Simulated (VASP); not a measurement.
# TiBrO: zone-centre modes, functional by functional

How much do the zone-centre frequencies of TiBrO depend on the functional? The starting structure is a measured crystal structure from the Crystallography Open Database.

Method: Kohn-Sham DFT with plane waves and PAW; LDA, PBEsol and PBE, in VASP 6.6.1.

### 1. The structure

Symmetry: Pmmn, No. 59, orthorhombic system. The conventional cell has a = 3.487 Å, b = 3.787 Å, c = 8.529 Å, α = 90.00°, β = 90.00°, γ = 90.00°. Br has 2 Ti at 2.54 Å nearest. Nearest to Ti lie 4 O at 1.95 to 2.24 Å and 2 Br at 2.54 Å. Nearest to O lie 4 Ti at 1.95 to 2.24 Å. Farther neighbours and most contacts between anions are not listed.

Structure file:

```cif
data_structure
_symmetry_space_group_name_H-M 'P 1'
_symmetry_Int_Tables_number 1
_cell_length_a 3.4870
_cell_length_b 3.7870
_cell_length_c 8.5290
_cell_angle_alpha 90.000
_cell_angle_beta 90.000
_cell_angle_gamma 90.000
_cell_volume 112.63
loop_
_atom_site_label
_atom_site_type_symbol
_atom_site_fract_x
_atom_site_fract_y
_atom_site_fract_z
_atom_site_occupancy
Br1 Br 0.00000 0.00000 0.67200 1
Br2 Br 0.50000 0.50000 0.32800 1
Ti3 Ti 0.50000 0.00000 0.88920 1
Ti4 Ti 0.00000 0.50000 0.11080 1
O5 O 0.00000 0.00000 0.05500 1
O6 O 0.50000 0.50000 0.94500 1
```

### 2. Modes with LDA

LDA, the lowest rung, knows the local density alone. The cell comes from a relaxation at this level, not shown (100.52 Å³).

Input file INCAR:

```
SYSTEM = TiBrO
PREC = Accurate
ENCUT = 520
EDIFF = 1E-08
NELM = 100
ISMEAR = 1
SIGMA = 0.15
LREAL = .FALSE.
ALGO = Normal
GGA = CA
NBANDS = 31
LASPH = .TRUE.
LORBIT = 11
LWAVE = .FALSE.
LCHARG = .FALSE.
KPAR = 8
IBRION = 6
NFREE = 2
POTIM = 0.015
NSW = 1
ISIF = 2
```

Input file POSCAR:

```
TiBrO
1.0
    3.2963666077      0.0000000000      0.0000000000
    0.0000000000      3.9465238848      0.0000000000
    0.0000000000      0.0000000000      7.7267453320
Br Ti O
2 2 2
Direct
    0.0000000000      0.0000000000      0.6688968582
    0.5000000000      0.5000000000      0.3311031418
    0.5000000000      0.0000000000      0.9176335314
    0.0000000000      0.5000000000      0.0823664686
    0.0000000000      0.0000000000      0.0749866739
    0.5000000000      0.5000000000      0.9250133261
```

Input file KPOINTS:

```
Automatic mesh
0
Gamma
10 10 4
0 0 0
```

Potentials, in the order of the species: Br, Ti_sv and O (LDA family, release 64).

Run with:

```sh
mpirun -np 8 vasp_std
```

Log:

```text
[banner, memory and clock lines left out]
running    8 mpi-ranks, on    1 nodes
 distrk:  each k-point on    1 cores,    8 groups
 distr:  one band on    1 cores,    1 groups

 POSCAR found type information on POSCAR BrTiO
 POSCAR found :  3 types and       6 ions
|                                                                             |
|           W    W    AA    RRRRR   N    N  II  N    N   GGGG   !!!           |
|           W    W   A  A   R    R  NN   N  II  NN   N  G    G  !!!           |
|           W    W  A    A  R    R  N N  N  II  N N  N  G       !!!           |
|           W WW W  AAAAAA  RRRRR   N  N N  II  N  N N  G  GGG   !            |
|           WW  WW  A    A  R   R   N   NN  II  N   NN  G    G                |
|           W    W  A    A  R    R  N    N  II  N    N   GGGG   !!!           |
|                                                                             |
|     For optimal performance we recommend to set                             |
|       NCORE = 2 up to number-of-cores-per-socket                            |
|     NCORE specifies how many cores store one orbital (NPAR=cpu/NCORE).      |
|     This setting can greatly improve the performance of VASP for DFT.       |
|     The default, NCORE=1 might be grossly inefficient on modern             |
|     multi-core architectures or massively parallel machines. Do your        |
|     Unfortunately you need to use the default for GW and RPA                |
|     calculations (for HF NCORE is supported but not extensively tested      |
|     yet).                                                                   |
|                                                                             |

 LDA part: xc-table for (Slater(with rela. corr.)+CA(PZ))
 , standard interpolation
 POSCAR, INCAR and KPOINTS ok, starting setup
 FFT: planning ... GRIDC
 FFT: planning ... GRID_SOFT
 FFT: planning ... GRID
 WAVECAR not read
 entering main loop
       N       E                     dE             d eps       ncg     rms          rms(c)
DAV:   1     0.625778767534E+03    0.62578E+03   -0.24871E+04  6696   0.172E+03
DAV:   2     0.427760168485E+02   -0.58300E+03   -0.56396E+03  7103   0.504E+02
DAV:   3    -0.479527265728E+02   -0.90729E+02   -0.88963E+02 10747   0.177E+02
DAV:   4    -0.542402250277E+02   -0.62875E+01   -0.62509E+01  9988   0.436E+01
DAV:   5    -0.546123140723E+02   -0.37209E+00   -0.37192E+00  9370   0.861E+00    0.236E+01
DAV:   6    -0.467109347586E+02    0.79014E+01   -0.53638E+01  9082   0.621E+01    0.930E+00
DAV:   7    -0.463741511876E+02    0.33678E+00   -0.81251E+00  9292   0.218E+01    0.642E+00
DAV:   8    -0.462773458538E+02    0.96805E-01   -0.11093E+00  9111   0.946E+00    0.142E+00
DAV:   9    -0.462563585854E+02    0.20987E-01   -0.15161E-01  9780   0.338E+00    0.730E-01
DAV:  10    -0.462551720160E+02    0.11866E-02   -0.34715E-02  8830   0.180E+00    0.315E-01
DAV:  11    -0.462553733940E+02   -0.20138E-03   -0.85544E-03  9329   0.864E-01    0.203E-01
DAV:  12    -0.462549524821E+02    0.42091E-03   -0.20059E-03  9119   0.450E-01    0.198E-02
DAV:  13    -0.462549551343E+02   -0.26522E-05   -0.10017E-04  9491   0.871E-02    0.106E-02
DAV:  14    -0.462549548652E+02    0.26904E-06   -0.70440E-06  9029   0.202E-02    0.673E-03
DAV:  15    -0.462549549008E+02   -0.35539E-07   -0.49936E-06  9479   0.161E-02    0.334E-03
DAV:  16    -0.462549548009E+02    0.99822E-07   -0.93720E-07  9929   0.921E-03    0.103E-03
DAV:  17    -0.462549548020E+02   -0.10432E-08   -0.58071E-08  8014   0.182E-03
   1 F= -.46254955E+02 E0= -.46253909E+02  d E =-.313783E-02
[... from here on, the cycles between the ionic steps are left out ...]
   2 F= -.46254486E+02 E0= -.46253438E+02  d E =-.314488E-02
   3 F= -.46254486E+02 E0= -.46253438E+02  d E =-.314488E-02
   4 F= -.46254772E+02 E0= -.46253725E+02  d E =-.314028E-02
   5 F= -.46254772E+02 E0= -.46253725E+02  d E =-.314022E-02
   6 F= -.46253808E+02 E0= -.46252844E+02  d E =-.289292E-02
   7 F= -.46253882E+02 E0= -.46252756E+02  d E =-.337912E-02
   8 F= -.46253716E+02 E0= -.46252658E+02  d E =-.317251E-02
   9 F= -.46253716E+02 E0= -.46252658E+02  d E =-.317252E-02
  10 F= -.46253142E+02 E0= -.46252095E+02  d E =-.314072E-02
  11 F= -.46253142E+02 E0= -.46252095E+02  d E =-.314073E-02
  12 F= -.46253412E+02 E0= -.46252002E+02  d E =-.423101E-02
  13 F= -.46253333E+02 E0= -.46252648E+02  d E =-.205697E-02
  14 F= -.46253676E+02 E0= -.46252617E+02  d E =-.317719E-02
  15 F= -.46253676E+02 E0= -.46252617E+02  d E =-.317716E-02
  16 F= -.46253170E+02 E0= -.46252128E+02  d E =-.312509E-02
  17 F= -.46253170E+02 E0= -.46252128E+02  d E =-.312509E-02
  18 F= -.46253838E+02 E0= -.46253086E+02  d E =-.225497E-02
 Finite differences progress:
  Degree of freedom:   9/  9
  Displacement:        1/  2
  Total:              17/ 18
 bond charge predicted
       N       E                     dE             d eps       ncg     rms          rms(c)
DAV:   1    -0.462493811473E+02    0.44569E-02   -0.49947E+00  6696   0.113E+01    0.262E-01
DAV:   2    -0.462542715483E+02   -0.48904E-02   -0.58601E-02  7816   0.139E+00    0.212E-01
DAV:   3    -0.462540141534E+02    0.25739E-03   -0.27272E-03 10064   0.375E-01    0.139E-01
DAV:   4    -0.462541148636E+02   -0.10071E-03   -0.43123E-03  9525   0.638E-01    0.152E-01
DAV:   5    -0.462538300496E+02    0.28481E-03   -0.23118E-03  9332   0.442E-01    0.294E-02
DAV:   6    -0.462538295595E+02    0.49014E-06   -0.87066E-05  8492   0.762E-02    0.165E-02
DAV:   7    -0.462538272824E+02    0.22771E-05   -0.15145E-05  9271   0.379E-02    0.701E-03
DAV:   8    -0.462538268888E+02    0.39362E-06   -0.23806E-06  8808   0.124E-02    0.254E-03
DAV:   9    -0.462538268694E+02    0.19378E-07   -0.82194E-07  8464   0.611E-03    0.103E-03
DAV:  10    -0.462538268697E+02   -0.33469E-09   -0.10094E-07  8548   0.242E-03    0.511E-04
DAV:  11    -0.462538268688E+02    0.91040E-09   -0.12685E-08  5581   0.108E-03
  19 F= -.46253827E+02 E0= -.46252474E+02  d E =-.405773E-02
 Finite differences progress:
  Degree of freedom:   9/  9
  Displacement:        2/  2
  Total:              18/ 18
```

Elapsed: 13 min, on 8 MPI ranks of AMD EPYC 7R43, shared host; peak memory 5.4 GiB.

Lines that name or quote the potential files are left out of all logs, and their timing lines are given in words.

(Continued in part 2 of 3.)

[Lines on the potential files, build, host, timing and source positions are cut from VASP's logs without a mark.]

[Logs are printed without paths, hosts, clocks, repeated set-up lines and the standing remarks that a program may print on its own settings, such as how far it seeks lower states.]

[Hosts, paths, dates, database ids (printed as entryN), source tags and the programs' standing remarks are cut or masked in the printed files.]
